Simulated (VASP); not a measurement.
# LuPt3 (Pm-3m) in VASP: notebook, part 2 of 2

VASP 6.6.1. The steps go on from the part before.

## 4. Single point, r2SCAN

This run uses another cell than the first one, of 16.32 Å³/atom.

Input file POSCAR:

```
LuPt3
1.0
    4.0262239500      0.0000000000      0.0000000000
    0.0000000000      4.0262239500      0.0000000000
    0.0000000000      0.0000000000      4.0262239500
Lu Pt
1 3
Direct
    0.0000000000      0.0000000000      0.0000000000
    0.0000000000      0.5000000000      0.5000000000
    0.5000000000      0.0000000000      0.5000000000
    0.5000000000      0.5000000000      0.0000000000
```

Input file INCAR.step1:

```
SYSTEM = LuPt3
PREC = Accurate ; ENCUT = 520
ISMEAR = -1 ; SIGMA = 0.1
LREAL = .False. ; LASPH = .True.
NELM = 100 ; NBANDS = 36
GGA = PE ; ALGO = Normal
EDIFF = 1E-4 ; LWAVE = .True.
LCHARG = .False.
```

Input file INCAR.step2:

```
SYSTEM = LuPt3
PREC = Accurate ; ENCUT = 520
EDIFF = 1E-6 ; ISMEAR = -1
SIGMA = 0.1 ; LREAL = .False.
LASPH = .True. ; NELM = 100
ALGO = Normal ; ISIF = 2
LWAVE = .False. ; LCHARG = .True.
METAGGA = R2SCAN ; LMIXTAU = .True.
LELF = .True. ; LVHAR = .True.
NBANDS = 36 ; ISTART = 1
```

Input file KPOINTS:

```
regular mesh
0
Gamma
  8 8 8
  0 0 0
```

Potentials or basis: VASP PAW PBE potentials, release 64 (Lu, Pt).

Run with:

```bash
cat potpaw_PBE.64/Lu/POTCAR potpaw_PBE.64/Pt/POTCAR > POTCAR
cp INCAR.step1 INCAR
mpirun -np 1 vasp_std > vasp.out
cp INCAR.step2 INCAR
mpirun -np 1 vasp_std > vasp.out
```

OUTCAR:

```text
SYSTEM = LuPt3
   PREC = Accurate
   ENCUT = 520
   EDIFF = 1E-6
   ISMEAR = -1
   LREAL = .False.
   LASPH = .True.
   NELM = 100
   ISIF = 2
   METAGGA = R2SCAN
   ISTART = 1

 ion  position               nearest neighbor table
   1  0.000  0.000  0.000-   2 2.85   3 2.85   4 2.85   2 2.85   3 2.85   2 2.85   4 2.85   2 2.85
                             3 2.85   4 2.85   3 2.85   4 2.85
   2  0.000  0.500  0.500-   1 2.85   3 2.85   4 2.85   1 2.85   4 2.85   1 2.85   3 2.85   1 2.85
                             3 2.85   4 2.85   4 2.85   3 2.85
   3  0.500  0.000  0.500-   1 2.85   2 2.85   4 2.85   1 2.85   4 2.85   2 2.85   4 2.85   4 2.85
                             1 2.85   2 2.85   1 2.85   2 2.85
   4  0.500  0.500  0.000-   1 2.85   2 2.85   3 2.85   2 2.85   3 2.85   1 2.85   3 2.85   3 2.85
                             1 2.85   2 2.85   2 2.85   1 2.85

  LATTYP: Found a simple cubic cell.
 ALAT       =     4.0262239500

  Lattice vectors:

 A1 = (   4.0262239500,   0.0000000000,   0.0000000000)
 A2 = (   0.0000000000,   4.0262239500,   0.0000000000)
 A3 = (   0.0000000000,   0.0000000000,   4.0262239500)

[... 177 lines left out ...]

 E-fermi :   8.4554     XC(G=0): -14.3660

 val. band max:        8.4412466577   @ k =   0.2500   0.1250   0.0000
 cond. band min:       8.4634946717   @ k =   0.3750   0.3750   0.3750
 fundamental gap:      0.0222480139
 Fermi energy:         8.4553606980

 k-point     1 :       0.0000    0.0000    0.0000
  band No.  band energies     occupation
      1     -48.3145      2.00000
      2     -18.4211      2.00000
      3     -18.4211      2.00000
      4     -18.4211      2.00000
      5      -0.8382      2.00000
      6       2.2148      2.00000
[... 925 lines left out ...]
     35      16.0045      0.00000
     36      18.0512      0.00000

 [... further k-points ...]

------------------------ aborting loop because EDIFF is reached ----------------------------------------

  FORCE on cell =-STRESS in cart. coord.  units (eV):
  Direction    XX          YY          ZZ          XY          YZ          ZX
  --------------------------------------------------------------------------------------
  -------------------------------------------------------------------------------------
  Total        2.1295494      2.1295494      2.1295494      0.0000000      0.0000000     -0.0000000
  in kB       52.2762621     52.2762621     52.2762621      0.0000000      0.0000000     -0.0000000
  external PRESSURE =      52.2762621 kB  Pullay stress =       0.0000000 kB

 VOLUME and BASIS-vectors are now :
 -----------------------------------------------------------------------------
  energy-cutoff  :      520.00
  volume of cell :       65.27
      direct lattice vectors                 reciprocal lattice vectors
     4.026223950  0.000000000  0.000000000     0.248371678  0.000000000  0.000000000
     0.000000000  4.026223950  0.000000000     0.000000000  0.248371678  0.000000000
     0.000000000  0.000000000  4.026223950     0.000000000  0.000000000  0.248371678

 POSITION                                       TOTAL-FORCE (eV/Angst)
 -----------------------------------------------------------------------------------
      0.00000      0.00000      0.00000         0.000000      0.000000      0.000000
      0.00000      2.01311      2.01311         0.000000      0.000000      0.000000
      2.01311      0.00000      2.01311         0.000000      0.000000      0.000000
      2.01311      2.01311      0.00000         0.000000      0.000000      0.000000
 -----------------------------------------------------------------------------------
    total drift:                                0.000000      0.000000     -0.000000

  FREE ENERGIE OF THE ION-ELECTRON SYSTEM (eV)
  ---------------------------------------------------
  free  energy   TOTEN  =      -197.0372239957 eV

  energy  without entropy=     -196.9449954564  energy(sigma->0) =     -196.99110973
```

OUTCAR.step1:

```text
SYSTEM = LuPt3
   PREC = Accurate
   ENCUT = 520
   ISMEAR = -1
   LREAL = .False.
   LASPH = .True.
[... 1168 lines left out ...]
      0.00000      2.01311      2.01311         0.000000      0.000000      0.000000
      2.01311      0.00000      2.01311         0.000000      0.000000      0.000000
      2.01311      2.01311      0.00000         0.000000      0.000000      0.000000
 -----------------------------------------------------------------------------------
    total drift:                                0.000000      0.000000     -0.000000

  FREE ENERGIE OF THE ION-ELECTRON SYSTEM (eV)
  ---------------------------------------------------
  free  energy   TOTEN  =       -26.8360863646 eV

  energy  without entropy=      -26.7396507268  energy(sigma->0) =      -26.78786855
```

OSZICAR.step1:

```text
N       E                     dE             d eps       ncg     rms          rms(c)
DAV:   1     0.394586417299E+03    0.39459E+03   -0.23796E+04  3760   0.467E+03
DAV:   2     0.186141374476E+02   -0.37597E+03   -0.35576E+03  3036   0.718E+02
DAV:   3    -0.263772859776E+02   -0.44991E+02   -0.43062E+02  2732   0.131E+02
DAV:   4    -0.288436942962E+02   -0.24664E+01   -0.24397E+01  3268   0.314E+01
DAV:   5    -0.289373255033E+02   -0.93631E-01   -0.93533E-01  3372   0.499E+00    0.174E+01
DAV:   6    -0.270079070850E+02    0.19294E+01   -0.86116E+00  3696   0.590E+01    0.826E+00
DAV:   7    -0.268665805505E+02    0.14133E+00   -0.84392E-01  3752   0.525E+01    0.434E+00
DAV:   8    -0.268384196780E+02    0.28161E-01   -0.20412E-01  3816   0.432E+00    0.922E-01
DAV:   9    -0.268359018296E+02    0.25178E-02   -0.13151E-02  3868   0.509E+00    0.237E-01
DAV:  10    -0.268361297181E+02   -0.22789E-03   -0.15057E-03  3852   0.103E+00    0.705E-02
DAV:  11    -0.268360863646E+02    0.43353E-04   -0.23219E-04  2336   0.666E-01
   1 F= -.26836086E+02 E0= -.26787869E+02  d E =-.964356E-01
```

Wall time 9.6 min (1 thread of Intel Xeon 8259CL, shared host); peak memory 0.23 GiB.

What came out:

```yaml
Free_energy: -197.0372 eV
Pressure: 5.2 GPa
Band_gap_on_the_k_mesh: zero (an odd number of electrons rules out a gap without spin polarisation)
```

Levels at points of the mesh, in eV from the Fermi level:
```
           k point  band 26  band 27  band 28  band 29  band 30  band 31
(0.00, 0.00, 0.00)     0.43     0.43     2.85     2.85     2.85     4.60
(0.50, 0.00, 0.00)    -1.94    -0.90     0.44     2.66     2.66     3.99
(0.50, 0.50, 0.00)    -1.67    -1.62    -1.20     1.96     1.96     3.79
(0.50, 0.50, 0.50)    -0.03    -0.03     1.00     1.00     1.00     3.07
```

Caveat: the cell stands under pressure; the PAW data sets were made with another functional, which shifts forces and pressure a little; spin-orbit coupling is left out, which moves the levels of the heavy elements.

## 5. Summary

```tsv
cell	gap on the mesh (eV)	pressure (GPa)
a = 3.971 Å, 4 atoms	none	15.7
a = 3.999 Å, 4 atoms	none	10.2
a = 4.026 Å, 4 atoms	none	5.2
```

Alike in all rows: task single point; level r2SCAN; potentials or basis VASP PAW PBE potentials, release 64 (Lu, Pt); no spin polarisation; k mesh 8 × 8 × 8; cutoff (eV) 520; smearing fermi-dirac 0.1 eV.

Caveats: the cell stands under pressure; the PAW data sets were made with another functional, which shifts forces and pressure a little; spin-orbit coupling is left out, which moves the levels of the heavy elements.

Absolute energies hang on the potentials; compare differences alone.

The gap in the log of VASP goes by the Fermi energy; the results here count the filled bands.